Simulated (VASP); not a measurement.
# Na3LuCl6 (Fm-3m) in VASP: single point with r2SCAN

Aim: the single point of Na3LuCl6 with r2SCAN.

Everything below comes from runs of VASP 6.6.1. Logs are shortened: lines on timing, memory, paths and dates and some standing lists are left out, and cuts for length are marked.

## 1. The cell of the first run

The structure is cubic, space group Fm-3m (No. 225). Conventional cell: a = 10.508 Å, b = 10.508 Å, c = 10.508 Å, α = 90.00°, β = 90.00°, γ = 90.00°. Within 4.9 Å of Na (site symmetry -43m) lie 12 Cl at 3.72 Å and 4 Na at 4.55 Å and 4 Lu at 4.55 Å. Na (site symmetry m-3m) has 6 Cl at 2.69 Å within 3.6 Å. Within 3.4 Å of Lu (site symmetry m-3m) lie 6 Cl at 2.56 Å. Cl (site symmetry 4mm) has 1 Lu at 2.56 Å and 1 Na at 2.69 Å within 3.4 Å.

## 2. Single point, r2SCAN

POSCAR

```
Na3LuCl6
1.0
    0.0000000000      5.2542000000      5.2542000000
    5.2542000000      0.0000000000      5.2542000000
    5.2542000000      5.2542000000      0.0000000000
Na Lu Cl
3 1 6
Direct
    0.7500000000      0.7500000000      0.7500000000
    0.2500000000      0.2500000000      0.2500000000
    0.5000000000      0.5000000000      0.5000000000
    0.0000000000      0.0000000000      0.0000000000
    0.7562100000      0.2437900000      0.2437900000
    0.2437900000      0.2437900000      0.7562100000
    0.2437900000      0.7562100000      0.7562100000
    0.2437900000      0.7562100000      0.2437900000
    0.7562100000      0.2437900000      0.7562100000
    0.7562100000      0.7562100000      0.2437900000
```

INCAR.step1

```
  PREC = Accurate
  ENCUT = 660
  ISMEAR = 0
  SIGMA = 0.01
  LREAL = False
  LASPH = True
  NELM = 120
  NBANDS = 55
  GGA = PE
  ALGO = Normal
  EDIFF = 1E-5
  LWAVE = True
  LCHARG = False
  GGA_COMPAT = False
```

INCAR.step2

```
  PREC = Accurate
  ENCUT = 660
  EDIFF = 1E-6
  ISMEAR = 0
  SIGMA = 0.01
  LREAL = False
  LASPH = True
  NELM = 120
  ALGO = Normal
  ISIF = 2
  LWAVE = False
  LCHARG = False
  METAGGA = R2SCAN
  LMIXTAU = True
  NBANDS = 55
  ISTART = 1
  GGA_COMPAT = False
```

KPOINTS

```
Automatic mesh
0
Gamma
  3 3 3
```

Potentials or basis: VASP PAW PBE potentials, release 64 (Na_pv, Lu, Cl).

Command:

```sh
$ cat potpaw_PBE.64/Na_pv/POTCAR potpaw_PBE.64/Lu/POTCAR potpaw_PBE.64/Cl/POTCAR > POTCAR
$ cp INCAR.step1 INCAR
$ mpirun -np 1 vasp_std > vasp.out
$ cp INCAR.step2 INCAR
$ mpirun -np 1 vasp_std > vasp.out
```

OUTCAR:

```text
PREC = Accurate
   ENCUT = 660
   EDIFF = 1E-6
   ISMEAR = 0
   LREAL = False
   LASPH = True
   NELM = 120
   ISIF = 2
   METAGGA = R2SCAN
   ISTART = 1

 ion  position               nearest neighbor table
   1  0.750  0.750  0.750-
   2  0.250  0.250  0.250-
   3  0.500  0.500  0.500-   5 2.69   6 2.69   7 2.69   8 2.69   9 2.69  10 2.69
   4  0.000  0.000  0.000-   5 2.56   6 2.56   7 2.56   8 2.56   9 2.56  10 2.56
   5  0.756  0.244  0.244-   4 2.56   3 2.69
   6  0.244  0.244  0.756-   4 2.56   3 2.69
   7  0.244  0.756  0.756-   4 2.56   3 2.69
   8  0.244  0.756  0.244-   4 2.56   3 2.69
   9  0.756  0.244  0.756-   4 2.56   3 2.69
  10  0.756  0.756  0.244-   4 2.56   3 2.69

  LATTYP: Found a face centered cubic cell.
 ALAT       =    10.5084000000

  Lattice vectors:

 A1 = (   0.0000000000,   5.2542000000,   5.2542000000)
 A2 = (   5.2542000000,   0.0000000000,   5.2542000000)
 A3 = (   5.2542000000,   5.2542000000,   0.0000000000)

Analysis of symmetry for initial positions (statically):
=====================================================================
 Subroutine PRICEL returns:
 Original cell was already a primitive cell.

 Routine SETGRP: Setting up the symmetry group for a
 face centered cubic supercell.

 Subroutine GETGRP returns: Found 48 space group operations
 (whereof 48 operations were pure point group operations)
 out of a pool of 48 trial point group operations.

The static configuration has the point symmetry O_h .

Analysis of symmetry for dynamics (positions and initial velocities):
=====================================================================
 Subroutine PRICEL returns:
 Original cell was already a primitive cell.

 Routine SETGRP: Setting up the symmetry group for a
 face centered cubic supercell.

 Subroutine GETGRP returns: Found 48 space group operations
 (whereof 48 operations were pure point group operations)
 out of a pool of 48 trial point group operations.

The dynamic configuration has the point symmetry O_h .

 Subroutine INISYM returns: Found 48 space group operations
 (whereof 48 operations are pure point group operations),
 and found     1 'primitive' translations

----------------------------------------------------------------------------------------

                                     Primitive cell

  volume of cell :     290.1014

  direct lattice vectors                    reciprocal lattice vectors
     0.000000000  5.254200000  5.254200000    -0.095161966  0.095161966  0.095161966
     5.254200000  0.000000000  5.254200000     0.095161966 -0.095161966  0.095161966
     5.254200000  5.254200000  0.000000000     0.095161966  0.095161966 -0.095161966

  length of vectors
     7.430560899  7.430560899  7.430560899     0.164825359  0.164825359  0.164825359

  position of ions in fractional coordinates (direct lattice)
     0.750000000  0.750000000  0.750000000
     0.250000000  0.250000000  0.250000000
     0.500000000  0.500000000  0.500000000
     0.000000000  0.000000000  0.000000000
     0.756210000  0.243790000  0.243790000
     0.243790000  0.243790000  0.756210000
     0.243790000  0.756210000  0.756210000
     0.243790000  0.756210000  0.243790000
     0.756210000  0.243790000  0.756210000
     0.756210000  0.756210000  0.243790000

  ion indices of the primitive-cell ions
   primitive index   ion index
                 1           1
                 2           2
                 3           3
                 4           4
                 5           5
                 6           6
                 7           7
                 8           8
                 9           9
                10          10

----------------------------------------------------------------------------------------

 KPOINTS: Automatic mesh

Automatic generation of k-mesh.
 Grid dimensions read from file:
 generate k-points for:    3    3    3

 Generating k-lattice:

  Cartesian coordinates                     Fractional coordinates (reciprocal lattice)
    -0.031720655  0.031720655  0.031720655     0.333333333  0.000000000  0.000000000
     0.031720655 -0.031720655  0.031720655     0.000000000  0.333333333  0.000000000
     0.031720655  0.031720655 -0.031720655     0.000000000  0.000000000  0.333333333

  Length of vectors
     0.054941786  0.054941786  0.054941786

  Shift w.r.t. Gamma in fractional coordinates (k-lattice)
     0.000000000  0.000000000  0.000000000

 Subroutine IBZKPT returns following result:
 ===========================================

 Found      4 irreducible k-points:

 Following reciprocal coordinates:
            Coordinates               Weight
  0.000000  0.000000  0.000000      1.000000
  0.333333  0.000000  0.000000      8.000000
  0.333333  0.333333  0.000000      6.000000
 -0.333333  0.333333  0.000000     12.000000
   k-points           NKPTS =      4   k-points in BZ     NKDIM =      4   number of bands    NBANDS=     55
   number of dos      NEDOS =    301   number of ions     NIONS =     10
   total plane-waves  NPLWV = 262144
   dimension x,y,z NGX =    64 NGY =   64 NGZ =   64
   dimension x,y,z NGXF=   128 NGYF=  128 NGZF=  128
   ions per type =               3   1   6
   NGX,Y,Z   is equivalent  to a cutoff of  14.32, 14.32, 14.32 a.u.
   NGXF,Y,Z  is equivalent  to a cutoff of  28.64, 28.64, 28.64 a.u.
 SYSTEM =  unknown system
   PREC   = accura    normal or accurate (medium, high low for compatibility)
   ISTART =      1    job   : 0-new  1-cont  2-samecut
   ICHARG =      0    charge: 1-file 2-atom 10-const
   ISPIN  =      1    spin polarized calculation?
   LNONCOLLINEAR =      F non collinear calculations
   LSORBIT =      F    spin-orbit coupling
   LASPH  =      T    aspherical Exc in radial PAW
   ENCUT  =  660.0 eV  48.51 Ry    6.96 a.u.  15.57 15.57 15.57*2*pi/ulx,y,z
   NELM   =    120;   NELMIN=  2; NELMDL=  0     # of ELM steps
   EDIFF  = 0.1E-05   stopping-criterion for ELM
   LREAL  =      F    real-space projection
   EDIFFG = 0.1E-04   stopping-criterion for IOM
   NSW    =      0    number of steps for IOM
   IBRION =     -1    ionic relax: 0-MD 1-quasi-New 2-CG
   NFREE  =      0    steps in history (QN), initial steepest desc. (CG)
   ISIF   =      2    stress and relaxation
   ISYM   =      2    0-nonsym 1-usesym 2-fastsym
   POTIM  = 0.5000    time-step for ionic-motion
   TEBEG  =    0.0;   TEEND  =   0.0 temperature during run
   PSTRESS=    0.0 pullay stress
   NELECT =      88.0000    total number of electrons
   NUPDOWN=      -1.0000    fix difference up-down
   EMIN   =  10.00;   EMAX   =-10.00  energy-range for DOS
   EFERMI =   0.00;   METHOD = LEGACY
   ISMEAR =     0;   SIGMA  =   0.01  broadening in eV -4-tet -1-fermi 0-gaus
   EFERMI_NEDOS =   21; number of points for ismear=-14 and -15
   IALGO  =     38    algorithm
   IMIX   =      4    mixing-type and parameters
     AMIX     =   0.40;   BMIX     =  1.00
     AMIX_MAG =   1.60;   BMIX_MAG =  1.00
  volume/ion in A,a.u.               =      29.01       195.77
  Fermi-wavevector in a.u.,A,eV,Ry     =   1.099983  2.078666 16.462527  1.209962
  Thomas-Fermi vector in A             =   2.236386
   LORBIT       =      0    0 simple, 1 ext, 2 COOP (PROOUT), +10 PAW based schemes
   METAGGA = R2SCAN    functional components
   LHFCALC =     F    Hartree Fock is set to
   AEXX    =    0.0000 exact exchange contribution
   IVDW    =     0    specifies the selected vdW correction
   LEPSILON=     F    determine dielectric tensor
   LRPA    =     F    only Hartree local field effects (RPA)
 non-spin polarized calculation
 Gauss-broadening in eV      SIGMA  =   0.01
  energy-cutoff  :      660.00
  volume of cell :      290.10
 maximum number of plane-waves:     11191
 NGX is ok and might be reduce to    64
   NGX = 31   NGY = 31   NGZ = 31

 number of electron      88.0000000 magnetization

 Free energy of the ion-electron system (eV)
  ---------------------------------------------------
  ext. energy  EPLUGINS =         0.00000000
  ---------------------------------------------------
  free energy    TOTEN  =      -106.35554876 eV

  energy without entropy =     -106.35554876  energy(sigma->0) =     -106.35554876

 E-fermi :  -1.3654     XC(G=0):  -7.9195

 val. band max:       -1.5511480228   @ k =   0.0000   0.0000   0.0000
 cond. band min:       3.1259388010   @ k =   0.0000   0.0000   0.0000
 fundamental gap:      4.6770868239
 Fermi energy:        -1.3654479253

 k-point     1 :       0.0000    0.0000    0.0000
  band No.  band energies     occupation
      1     -56.8787      2.00000
      2     -26.9570      2.00000
      3     -26.9570      2.00000
      4     -26.9570      2.00000
      5     -25.1746      2.00000
      6     -25.1746      2.00000
[... 47 lines left out ...]
     54       7.4568      0.00000
     55       7.4568      0.00000

 k-point     2 :       0.3333    0.0000    0.0000
  band No.  band energies     occupation
      1     -56.8787      2.00000
      2     -26.9570      2.00000
      3     -26.9570      2.00000
      4     -26.9570      2.00000
      5     -25.1746      2.00000
      6     -25.1746      2.00000
[... 47 lines left out ...]
     54       7.3599      0.00000
     55       7.3599      0.00000

 k-point     3 :       0.3333    0.3333    0.0000
  band No.  band energies     occupation
      1     -56.8787      2.00000
      2     -26.9570      2.00000
      3     -26.9570      2.00000
      4     -26.9570      2.00000
      5     -25.1747      2.00000
      6     -25.1747      2.00000
[... 47 lines left out ...]
     54       7.5742      0.00000
     55       7.6528      0.00000

 k-point     4 :      -0.3333    0.3333    0.0000
  band No.  band energies     occupation
      1     -56.8787      2.00000
      2     -26.9570      2.00000
      3     -26.9570      2.00000
      4     -26.9570      2.00000
      5     -25.1747      2.00000
      6     -25.1746      2.00000
[... 47 lines left out ...]
     54       7.0868      0.00000
     55       7.3319      0.00000

------------------------ aborting loop because EDIFF is reached ----------------------------------------

  FORCE on cell =-STRESS in cart. coord.  units (eV):
  Direction    XX          YY          ZZ          XY          YZ          ZX
  --------------------------------------------------------------------------------------
  -------------------------------------------------------------------------------------
  Total       -0.9626584     -0.9626584     -0.9626584     -0.0000000     -0.0000000      0.0000000
  in kB       -5.3165878     -5.3165878     -5.3165878     -0.0000000     -0.0000000      0.0000000
  external PRESSURE =      -5.3165878 kB  Pullay stress =       0.0000000 kB

 VOLUME and BASIS-vectors are now :
 -----------------------------------------------------------------------------
  energy-cutoff  :      660.00
  volume of cell :      290.10
      direct lattice vectors                 reciprocal lattice vectors
     0.000000000  5.254200000  5.254200000    -0.095161966  0.095161966  0.095161966
     5.254200000  0.000000000  5.254200000     0.095161966 -0.095161966  0.095161966
     5.254200000  5.254200000  0.000000000     0.095161966  0.095161966 -0.095161966

 POSITION                                       TOTAL-FORCE (eV/Angst)
 -----------------------------------------------------------------------------------
      7.88130      7.88130      7.88130         0.000000      0.000000      0.000000
      2.62710      2.62710      2.62710        -0.000000      0.000000     -0.000000
      5.25420      5.25420      5.25420         0.000000      0.000000      0.000000
      0.00000      0.00000      0.00000         0.000000      0.000000     -0.000000
      2.56184      5.25420      5.25420         0.083842      0.000000      0.000000
      5.25420      5.25420      2.56184         0.000000      0.000000      0.083842
      7.94656      5.25420      5.25420        -0.083842      0.000000      0.000000
      5.25420      2.56184      5.25420         0.000000      0.083842      0.000000
      5.25420      7.94656      5.25420         0.000000     -0.083842      0.000000
      5.25420      5.25420      7.94656         0.000000      0.000000     -0.083842
 -----------------------------------------------------------------------------------
    total drift:                                0.000000      0.000000      0.000000

  FREE ENERGIE OF THE ION-ELECTRON SYSTEM (eV)
  ---------------------------------------------------
  free  energy   TOTEN  =      -106.3555487574 eV

  energy  without entropy=     -106.3555487574  energy(sigma->0) =     -106.35554876
```

Run time: 23 min. Hardware: 1 thread of AMD EPYC 7R43 (Zen 3), shared host; peak memory 0.62 GiB.

Results:

| Property | Result |
| --- | --- |
| Free energy | -106.3555 eV |
| Pressure | -0.5 GPa |
| Largest force | 0.084 eV/Å |
| Band gap on the k mesh | 4.68 eV |

Forces in eV/Å, atoms in the order of the input:
```
Na   0.000  0.000  0.000
Na   0.000  0.000  0.000
Na   0.000  0.000  0.000
Lu   0.000  0.000  0.000
Cl   0.084  0.000  0.000
Cl   0.000  0.000  0.084
Cl  -0.084  0.000  0.000
Cl   0.000  0.084  0.000
Cl   0.000 -0.084  0.000
Cl   0.000  0.000 -0.084
```

Levels at points of the mesh, in eV from the valence-band top:
```csv
k point,band 41,band 42,band 43,band 44,band 45,band 46,band 47,band 48
"(0.00, 0.00, 0.00)",-0.24,0.00,0.00,0.00,4.68,5.74,6.13,6.13
```

Caveat: the PAW data sets were made with another functional, which shifts forces and pressure a little; spin-orbit coupling is left out, which moves the levels of the heavy elements.
